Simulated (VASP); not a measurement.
# GaIr (Cmmm) in VASP: notebook

GaIr is run at these levels: PBEsol; tasks: single point.

Program: VASP 6.6.1. These are calculated values, not measurements. Logs are shortened: lines on timing, memory, paths and dates and some standing lists are left out, and cuts for length are marked.

## Step 1: The cell of the first run

The structure is orthorhombic, space group Cmmm (No. 65). Conventional cell: a = 4.206 Å, b = 4.291 Å, c = 3.004 Å, α = 90.00°, β = 90.00°, γ = 90.00°. Within 3.4 Å of Ga (site symmetry mmm) lie 8 Ir at 2.58 to 2.62 Å and 6 Ga at 3.00 Å. Within 3.4 Å of Ir (site symmetry mmm) lie 8 Ga at 2.58 to 2.62 Å and 6 Ir at 3.00 Å.

## Step 2: Single point, PBEsol (strain -0.0200 x Voigt [0, 0, 0, 1, 0, 0])

File INCAR:

```
  PREC = Accurate
  ENCUT = 520
  EDIFF = 1E-7
  ISMEAR = 0
  SIGMA = 0.15
  LREAL = False
  LASPH = True
  NELM = 80
  ALGO = Fast
  ISIF = 2
  LWAVE = False
  LCHARG = False
  GGA = PS
  NBANDS = 18
```

File KPOINTS:

```
regular mesh
0
Gamma
  16 16 16
```

File POSCAR:

```
GaIr
1.0
    3.0040000000      0.0000000000      0.0000000000
    0.0000000000      3.0040000000     -0.0300400000
    0.0000000000     -0.0300400000      3.0040000000
Ga Ir
1 1
Direct
    0.0000000000      0.0000000000      0.0000000000
    0.5000000000      0.5000000000      0.5000000000
```

Potentials or basis: VASP PAW PBE potentials, release 64 (Ga_d, Ir).

Run with:

```console
cat potpaw_PBE.64/Ga_d/POTCAR potpaw_PBE.64/Ir/POTCAR > POTCAR
mpirun -np 1 vasp_std > vasp.out
```

OUTCAR:

```text
PREC = Accurate
   ENCUT = 520
   EDIFF = 1E-7
   ISMEAR = 0
   LREAL = False
   LASPH = True
   NELM = 80
   ISIF = 2
   GGA = PS

 ion  position               nearest neighbor table
   1  0.000  0.000  0.000-   2 2.58   2 2.58   2 2.58   2 2.58   2 2.62   2 2.62   2 2.62   2 2.62

   2  0.500  0.500  0.500-   1 2.58   1 2.58   1 2.58   1 2.58   1 2.62   1 2.62   1 2.62   1 2.62

  LATTYP: Found a base centered orthorhombic cell.
 ALAT       =     4.2058145660
 B/A-ratio  =     1.0202020202
 C/A-ratio  =     0.7142492739

  Lattice vectors:

 A1 = (   0.0000000000,   3.0040000000,  -0.0300400000)
 A2 = (   0.0000000000,  -0.0300400000,   3.0040000000)
 A3 = (   3.0040000000,   0.0000000000,   0.0000000000)

Analysis of symmetry for initial positions (statically):
=====================================================================
 Subroutine PRICEL returns:
 Original cell was already a primitive cell.

 Routine SETGRP: Setting up the symmetry group for a
 base centered orthorhombic supercell.

 Subroutine GETGRP returns: Found  8 space group operations
 (whereof  8 operations were pure point group operations)
 out of a pool of  8 trial point group operations.

The static configuration has the point symmetry D_2h.

Analysis of symmetry for dynamics (positions and initial velocities):
=====================================================================
 Subroutine PRICEL returns:
 Original cell was already a primitive cell.

 Routine SETGRP: Setting up the symmetry group for a
 base centered orthorhombic supercell.

 Subroutine GETGRP returns: Found  8 space group operations
 (whereof  8 operations were pure point group operations)
 out of a pool of  8 trial point group operations.

The dynamic configuration has the point symmetry D_2h.

 Subroutine INISYM returns: Found  8 space group operations
 (whereof  8 operations are pure point group operations),
 and found     1 'primitive' translations

----------------------------------------------------------------------------------------

                                     Primitive cell

  volume of cell :      27.1054

  direct lattice vectors                    reciprocal lattice vectors
     3.004000000  0.000000000  0.000000000     0.332889481  0.000000000  0.000000000
     0.000000000  3.004000000 -0.030040000     0.000000000  0.332922773  0.003329228
[... 83 lines left out ...]
   ENCUT  =  520.0 eV  38.22 Ry    6.18 a.u.   5.59  5.59  5.59*2*pi/ulx,y,z
   NELM   =     80;   NELMIN=  2; NELMDL= -5     # of ELM steps
   EDIFF  = 0.1E-06   stopping-criterion for ELM
   LREAL  =      F    real-space projection
   EDIFFG = 0.1E-05   stopping-criterion for IOM
   NSW    =      0    number of steps for IOM
   IBRION =     -1    ionic relax: 0-MD 1-quasi-New 2-CG
   NFREE  =      0    steps in history (QN), initial steepest desc. (CG)
   ISIF   =      2    stress and relaxation
   ISYM   =      2    0-nonsym 1-usesym 2-fastsym
   POTIM  = 0.5000    time-step for ionic-motion
   TEBEG  =    0.0;   TEEND  =   0.0 temperature during run
   PSTRESS=    0.0 pullay stress
   NELECT =      22.0000    total number of electrons
   NUPDOWN=      -1.0000    fix difference up-down
   EMIN   =  10.00;   EMAX   =-10.00  energy-range for DOS
   EFERMI =   0.00;   METHOD = LEGACY
   ISMEAR =     0;   SIGMA  =   0.15  broadening in eV -4-tet -1-fermi 0-gaus
   EFERMI_NEDOS =   21; number of points for ismear=-14 and -15
   IALGO  =     68    algorithm
   IMIX   =      4    mixing-type and parameters
     AMIX     =   0.40;   BMIX     =  1.00
     AMIX_MAG =   1.60;   BMIX_MAG =  1.00
  volume/ion in A,a.u.               =      13.55        91.46
  Fermi-wavevector in a.u.,A,eV,Ry     =   1.527086  2.885775 31.728689  2.331993
  Thomas-Fermi vector in A             =   2.635031
   LORBIT       =      0    0 simple, 1 ext, 2 COOP (PROOUT), +10 PAW based schemes
   GGA     = PS    functional components
   LHFCALC =     F    Hartree Fock is set to
   AEXX    =    0.0000 exact exchange contribution
   IVDW    =     0    specifies the selected vdW correction
   LEPSILON=     F    determine dielectric tensor
   LRPA    =     F    only Hartree local field effects (RPA)
 non-spin polarized calculation
 RMM-DIIS sequential band-by-band and
 Gauss-broadening in eV      SIGMA  =   0.15
  energy-cutoff  :      520.00
  volume of cell :       27.11
 maximum number of plane-waves:       742
 NGX is ok and might be reduce to    24
   NGX = 11   NGY = 11   NGZ = 11

 number of electron      22.0000006 magnetization

 Free energy of the ion-electron system (eV)
  ---------------------------------------------------
  ext. energy  EPLUGINS =         0.00000000
  ---------------------------------------------------
  free energy    TOTEN  =       -13.98291036 eV

  energy without entropy =      -13.97571053  energy(sigma->0) =      -13.97931044

 E-fermi :  10.0669     XC(G=0): -13.6568

 val. band max:       10.0649755982   @ k =   0.3750   0.5000  -0.0000
 cond. band min:      10.0894797648   @ k =   0.3750   0.4375   0.3750
 fundamental gap:      0.0245041666
 Fermi energy:        10.0669072620

 k-point     1 :       0.0000    0.0000    0.0000
  band No.  band energies     occupation
      1      -5.5704      2.00000
      2      -5.5698      2.00000
      3      -5.3079      2.00000
      4      -5.3007      2.00000
      5      -5.2934      2.00000
      6      -3.0600      2.00000
[... 481 lines left out ...]
      5      -5.2904      2.00000
      6      -0.8810      2.00000
[... 10 lines left out ...]
     17      23.3213      0.00000
     18      25.5226      0.00000

 [... further k-points ...]

------------------------ aborting loop because EDIFF is reached ----------------------------------------

  FORCE on cell =-STRESS in cart. coord.  units (eV):
  Direction    XX          YY          ZZ          XY          YZ          ZX
  --------------------------------------------------------------------------------------
  -------------------------------------------------------------------------------------
  Total        0.8004857      0.8035483      0.8035483      0.0000000      0.2695766      0.0000000
  in kB       47.3159768     47.4970049     47.4970049      0.0000000     15.9344275      0.0000000
  external PRESSURE =      47.4366622 kB  Pullay stress =       0.0000000 kB

 VOLUME and BASIS-vectors are now :
 -----------------------------------------------------------------------------
  energy-cutoff  :      520.00
  volume of cell :       27.11
      direct lattice vectors                 reciprocal lattice vectors
     3.004000000  0.000000000  0.000000000     0.332889481  0.000000000  0.000000000
     0.000000000  3.004000000 -0.030040000     0.000000000  0.332922773  0.003329228
     0.000000000 -0.030040000  3.004000000     0.000000000  0.003329228  0.332922773

 POSITION                                       TOTAL-FORCE (eV/Angst)
 -----------------------------------------------------------------------------------
      0.00000      0.00000      0.00000         0.000000      0.000000      0.000000
      1.50200      1.48698      1.48698         0.000000     -0.000000      0.000000
 -----------------------------------------------------------------------------------
    total drift:                                0.000000      0.000000     -0.000000

  FREE ENERGIE OF THE ION-ELECTRON SYSTEM (eV)
  ---------------------------------------------------
  free  energy   TOTEN  =       -13.9829103594 eV

  energy  without entropy=      -13.9757105302  energy(sigma->0) =      -13.97931044
```

stdout:

```text
POSCAR found type information on POSCAR GaIr
 POSCAR found :  2 types and       2 ions
 scaLAPACK will be used
 -----------------------------------------------------------------------------
|                                                                             |
|                                                                             |
|     You enforced a specific xc type in the INCAR file but a different       |
|     I HOPE YOU KNOW WHAT YOU ARE DOING!                                     |
|                                                                             |
 -----------------------------------------------------------------------------

 LDA part: xc-table for (Slater+PW92), standard interpolation
 POSCAR, INCAR and KPOINTS ok, starting setup
 FFT: planning ... GRIDC
 FFT: planning ... GRID_SOFT
 FFT: planning ... GRID
 WAVECAR not read
 entering main loop
WARNING in EDDRMM: call to ZHEGV failed, returncode =   6  3     16
WARNING in EDDRMM: call to ZHEGV failed, returncode =   8  4     14
WARNING in EDDRMM: call to ZHEGV failed, returncode =   8  4     15
WARNING in EDDRMM: call to ZHEGV failed, returncode =   8  4     15
WARNING in EDDRMM: call to ZHEGV failed, returncode =   8  4     16
WARNING in EDDRMM: call to ZHEGV failed, returncode =   6  3     16
```

Run time: 12 min. Hardware: 1 thread of Oxide Virtual Turin-like, shared host; peak memory 0.39 GiB.

What came out:

* Free energy: -13.9829 eV
* Pressure: 4.7 GPa
* Band gap on the k mesh: zero (bands 11 and 12 overlap by 0.84 eV)

Caveat: the cell differs from its parent crystal (strain -0.0200 x Voigt [0, 0, 0, 1, 0, 0]); the cell stands under pressure; the PAW data sets were made with another functional, which shifts forces and pressure a little; spin-orbit coupling is left out, which moves the levels of the heavy elements.

## Step 3: Single point, PBEsol (strain +0.0150 x Voigt [0, 0, 0, 1, 0, 0])

File INCAR:

```
SYSTEM = GaIr
PREC = Accurate ; ENCUT = 520
EDIFF = 1E-6 ; ISMEAR = 0
SIGMA = 0.15 ; LREAL = .False.
LASPH = .True. ; NELM = 60
ALGO = Fast ; ISIF = 2
LWAVE = .False. ; LCHARG = .True.
GGA = PS ; LELF = .True.
LVHAR = .True. ; NBANDS = 18
```

File KPOINTS:

```
Automatic mesh
0
Gamma
  16 16 16
  0 0 0
```

File POSCAR:

```
GaIr
1.0
    3.0040000000      0.0000000000      0.0000000000
    0.0000000000      3.0040000000      0.0225300000
    0.0000000000      0.0225300000      3.0040000000
Ga Ir
1 1
Direct
    0.0000000000      0.0000000000      0.0000000000
    0.5000000000      0.5000000000      0.5000000000
```

Potentials or basis: VASP PAW PBE potentials, release 64 (Ga_d, Ir).

Run with:

```console
cat potpaw_PBE.64/Ga_d/POTCAR potpaw_PBE.64/Ir/POTCAR > POTCAR
mpirun -np 1 vasp_std > vasp.out
```

It took 10 min on 1 thread of Oxide Virtual Turin-like, shared host; peak memory 0.38 GiB.

Results (log left out):

- Free energy: -13.9841 eV
- Pressure: 4.6 GPa
- Band gap on the k mesh: zero (bands 11 and 12 overlap by 0.80 eV)

Stress tensor (GPa, compression positive):
```
 4.63  0.00  0.00
 0.00  4.64 -1.19
 0.00 -1.19  4.64
```

Levels at points of the mesh, in eV from the Fermi level:
```
           k point  band 7  band 8  band 9  band 10  band 11  band 12  band 13  band 14  band 15  band 16
(0.00, 0.00, 0.00)   -5.32   -5.32   -1.54    -1.52    -1.50     3.75     3.77     3.80     9.40    12.60
(0.50, 0.00, 0.00)   -8.46   -4.99   -3.82    -3.69    -1.48     0.22     8.69    10.88    11.11    11.14
(0.00, 0.50, 0.00)   -8.46   -4.99   -3.75    -3.75    -1.47     0.22     8.68    10.99    11.01    11.03
(0.50, 0.50, 0.00)   -5.05   -3.58   -3.58    -2.72    -2.72    -0.22     2.85     3.55     8.34    12.53
(0.00, 0.50, 0.50)   -5.05   -3.68   -3.48    -2.72    -2.71    -0.23     2.83     3.58     8.35    12.44
(0.50, 0.50, 0.50)   -6.87   -6.85   -1.72    -0.12    -0.12     3.30     3.43     3.55     6.30     7.17
```

Caveat: the cell differs from its parent crystal (strain +0.0150 x Voigt [0, 0, 0, 1, 0, 0]); the cell stands under pressure; the PAW data sets were made with another functional, which shifts forces and pressure a little; spin-orbit coupling is left out, which moves the levels of the heavy elements.

## Step 4: Single point, PBEsol (strain -0.0100 x Voigt [0, 0, 0, 1, 0, 0])

File INCAR:

```
PREC = Accurate
ENCUT = 520
EDIFF = 1E-6
ISMEAR = 0
SIGMA = 0.15
LREAL = False
LASPH = True
NELM = 100
ALGO = Fast
ISIF = 2
LWAVE = False
LCHARG = False
GGA = PS
NBANDS = 18
```

File KPOINTS:

```
regular mesh
0
Gamma
  16 16 16
```

File POSCAR:

```
GaIr
1.0
    3.0040000000      0.0000000000      0.0000000000
    0.0000000000      3.0040000000     -0.0150200000
    0.0000000000     -0.0150200000      3.0040000000
Ga Ir
1 1
Direct
    0.0000000000      0.0000000000      0.0000000000
    0.5000000000      0.5000000000      0.5000000000
```

Potentials or basis: VASP PAW PBE potentials, release 64 (Ga_d, Ir).

Run with:

```console
cat potpaw_PBE.64/Ga_d/POTCAR potpaw_PBE.64/Ir/POTCAR > POTCAR
mpirun -np 1 vasp_std > vasp.out
```

OUTCAR:

```text
PREC = Accurate
   ENCUT = 520
   EDIFF = 1E-6
   ISMEAR = 0
   LREAL = False
   LASPH = True
   NELM = 100
   ISIF = 2
   GGA = PS

 ion  position               nearest neighbor table
   1  0.000  0.000  0.000-   2 2.59   2 2.59   2 2.59   2 2.59   2 2.61   2 2.61   2 2.61   2 2.61

   2  0.500  0.500  0.500-   1 2.59   1 2.59   1 2.59   1 2.59   1 2.61   1 2.61   1 2.61   1 2.61

  LATTYP: Found a base centered orthorhombic cell.
 ALAT       =     4.2270560537
 B/A-ratio  =     1.0100502513
 C/A-ratio  =     0.7106600816

  Lattice vectors:

 A1 = (   0.0000000000,   3.0040000000,  -0.0150200000)
 A2 = (   0.0000000000,  -0.0150200000,   3.0040000000)
 A3 = (   3.0040000000,   0.0000000000,   0.0000000000)

Analysis of symmetry for initial positions (statically):
=====================================================================
 Subroutine PRICEL returns:
 Original cell was already a primitive cell.

 Routine SETGRP: Setting up the symmetry group for a
 base centered orthorhombic supercell.

 Subroutine GETGRP returns: Found  8 space group operations
 (whereof  8 operations were pure point group operations)
[... 162 lines left out ...]
  free energy    TOTEN  =       -13.98497955 eV

  energy without entropy =      -13.97760714  energy(sigma->0) =      -13.98129334

 E-fermi :  10.0690     XC(G=0): -13.6566

 val. band max:       10.0646854071   @ k =   0.3750   0.5000   0.0000
 cond. band min:      10.0690710817   @ k =   0.3750   0.4375   0.3750
 fundamental gap:      0.0043856747
 Fermi energy:        10.0690310716

 k-point     1 :       0.0000    0.0000    0.0000
  band No.  band energies     occupation
      1      -5.5715      2.00000
      2      -5.5713      2.00000
      3      -5.3053      2.00000
      4      -5.3017      2.00000
      5      -5.2981      2.00000
      6      -3.0605      2.00000
[... 481 lines left out ...]
      5      -5.2918      2.00000
      6      -0.8816      2.00000
[... 10 lines left out ...]
     17      23.3159      0.00000
     18      25.5246      0.00000

 [... further k-points ...]

------------------------ aborting loop because EDIFF is reached ----------------------------------------

  FORCE on cell =-STRESS in cart. coord.  units (eV):
  Direction    XX          YY          ZZ          XY          YZ          ZX
  --------------------------------------------------------------------------------------
  -------------------------------------------------------------------------------------
  Total        0.7784141      0.7791561      0.7791561      0.0000000      0.1331027      0.0000000
  in kB       46.0078957     46.0517474     46.0517474      0.0000000      7.8669864      0.0000000
  external PRESSURE =      46.0371301 kB  Pullay stress =       0.0000000 kB

 VOLUME and BASIS-vectors are now :
 -----------------------------------------------------------------------------
  energy-cutoff  :      520.00
  volume of cell :       27.11
      direct lattice vectors                 reciprocal lattice vectors
     3.004000000  0.000000000  0.000000000     0.332889481  0.000000000  0.000000000
     0.000000000  3.004000000 -0.015020000     0.000000000  0.332897803  0.001664489
     0.000000000 -0.015020000  3.004000000     0.000000000  0.001664489  0.332897803

 POSITION                                       TOTAL-FORCE (eV/Angst)
 -----------------------------------------------------------------------------------
      0.00000      0.00000      0.00000         0.000000     -0.000000      0.000000
      1.50200      1.49449      1.49449         0.000000      0.000000      0.000000
 -----------------------------------------------------------------------------------
    total drift:                                0.000000      0.000000     -0.000000

  FREE ENERGIE OF THE ION-ELECTRON SYSTEM (eV)
  ---------------------------------------------------
  free  energy   TOTEN  =       -13.9849795481 eV

  energy  without entropy=      -13.9776071377  energy(sigma->0) =      -13.98129334
```

OSZICAR:

```text
N       E                     dE             d eps       ncg     rms          rms(c)
DAV:   1     0.128020621146E+03    0.12802E+03   -0.11192E+04 26388   0.212E+03
DAV:   2    -0.619459880620E+01   -0.13422E+03   -0.12820E+03 23796   0.368E+02
DAV:   3    -0.144401209867E+02   -0.82455E+01   -0.81589E+01 26872   0.839E+01
DAV:   4    -0.145575935311E+02   -0.11747E+00   -0.11739E+00 27328   0.994E+00
DAV:   5    -0.145601309114E+02   -0.25374E-02   -0.25372E-02 29590   0.137E+00    0.131E+01
RMM:   6    -0.140732459530E+02    0.48688E+00   -0.75088E-01 28584   0.792E+00    0.430E+00
RMM:   7    -0.140062444684E+02    0.67001E-01   -0.99945E-02 33657   0.341E+00    0.251E+00
RMM:   8    -0.139858261428E+02    0.20418E-01   -0.32654E-02 32848   0.129E+00    0.324E-01
RMM:   9    -0.139849531917E+02    0.87295E-03   -0.62506E-03 34320   0.825E-01    0.119E-01
RMM:  10    -0.139849859059E+02   -0.32714E-04   -0.94611E-04 37334   0.288E-01    0.496E-02
RMM:  11    -0.139849786987E+02    0.72072E-05   -0.28389E-04 30949   0.210E-01    0.256E-02
RMM:  12    -0.139849782532E+02    0.44554E-06   -0.79305E-05 37160   0.808E-02    0.993E-03
RMM:  13    -0.139849794740E+02   -0.12208E-05   -0.14691E-05 32054   0.294E-02    0.565E-03
RMM:  14    -0.139849795481E+02   -0.74130E-07   -0.28120E-06 24831   0.162E-02
   1 F= -.13984980E+02 E0= -.13981293E+02  d E =-.737241E-02
```

It took 9.9 min on 1 thread of Oxide Virtual Turin-like, shared host; peak memory 0.39 GiB.

Results:

```
Free energy            : -13.9850 eV
Pressure               : 4.6 GPa
Band gap on the k mesh : zero (bands 11 and 12 overlap by 0.75 eV)
```

Stress tensor (GPa, compression positive):
```
4.60 0.00 0.00
0.00 4.61 0.79
0.00 0.79 4.61
```

Levels at points of the mesh, in eV from the Fermi level:
```tsv
k point	band 7	band 8	band 9	band 10	band 11	band 12	band 13	band 14	band 15	band 16
(0.00, 0.00, 0.00)	-5.32	-5.32	-1.54	-1.52	-1.51	3.75	3.77	3.79	9.40	12.60
(0.50, 0.00, 0.00)	-8.46	-4.99	-3.80	-3.71	-1.47	0.22	8.69	10.92	11.10	11.11
(0.00, 0.50, 0.00)	-8.46	-4.99	-3.75	-3.75	-1.47	0.22	8.68	11.00	11.01	11.07
(0.50, 0.50, 0.00)	-5.05	-3.58	-3.58	-2.72	-2.72	-0.22	2.85	3.55	8.35	12.53
(0.00, 0.50, 0.50)	-5.05	-3.65	-3.51	-2.72	-2.72	-0.23	2.84	3.56	8.35	12.47
(0.50, 0.50, 0.50)	-6.87	-6.86	-1.72	-0.12	-0.12	3.34	3.42	3.51	6.32	7.21
```

Caveat: the cell differs from its parent crystal (strain -0.0100 x Voigt [0, 0, 0, 1, 0, 0]); the cell stands under pressure; the PAW data sets were made with another functional, which shifts forces and pressure a little; spin-orbit coupling is left out, which moves the levels of the heavy elements.

## Step 5: Summary

```csv
cell,further INCAR settings,gap on the mesh (eV),pressure (GPa)
"a = 3.004 Å, angles 91.1, 90.0, 90.0°, 2 atoms",ALGO = Fast; EDIFF = 1e-07; NBANDS = 18,none,4.7
"a = 3.004 Å, angles 89.1, 90.0, 90.0°, 2 atoms",ALGO = Fast; EDIFF = 1e-06; NBANDS = 18,none,4.6
"a = 3.004 Å, angles 90.6, 90.0, 90.0°, 2 atoms",ALGO = Fast; EDIFF = 1e-06; NBANDS = 18,none,4.6
```

Alike in all rows: task single point; level PBEsol; potentials or basis VASP PAW PBE potentials, release 64 (Ga_d, Ir); no spin polarisation; k mesh 16 × 16 × 16; cutoff (eV) 520; smearing gaussian 0.15 eV.

Caveats: the cell stands under pressure; the PAW data sets were made with another functional, which shifts forces and pressure a little; spin-orbit coupling is left out, which moves the levels of the heavy elements.

Absolute energies hang on the potentials; compare differences alone.

The gap in the log of VASP goes by the Fermi energy; the results here count the filled bands.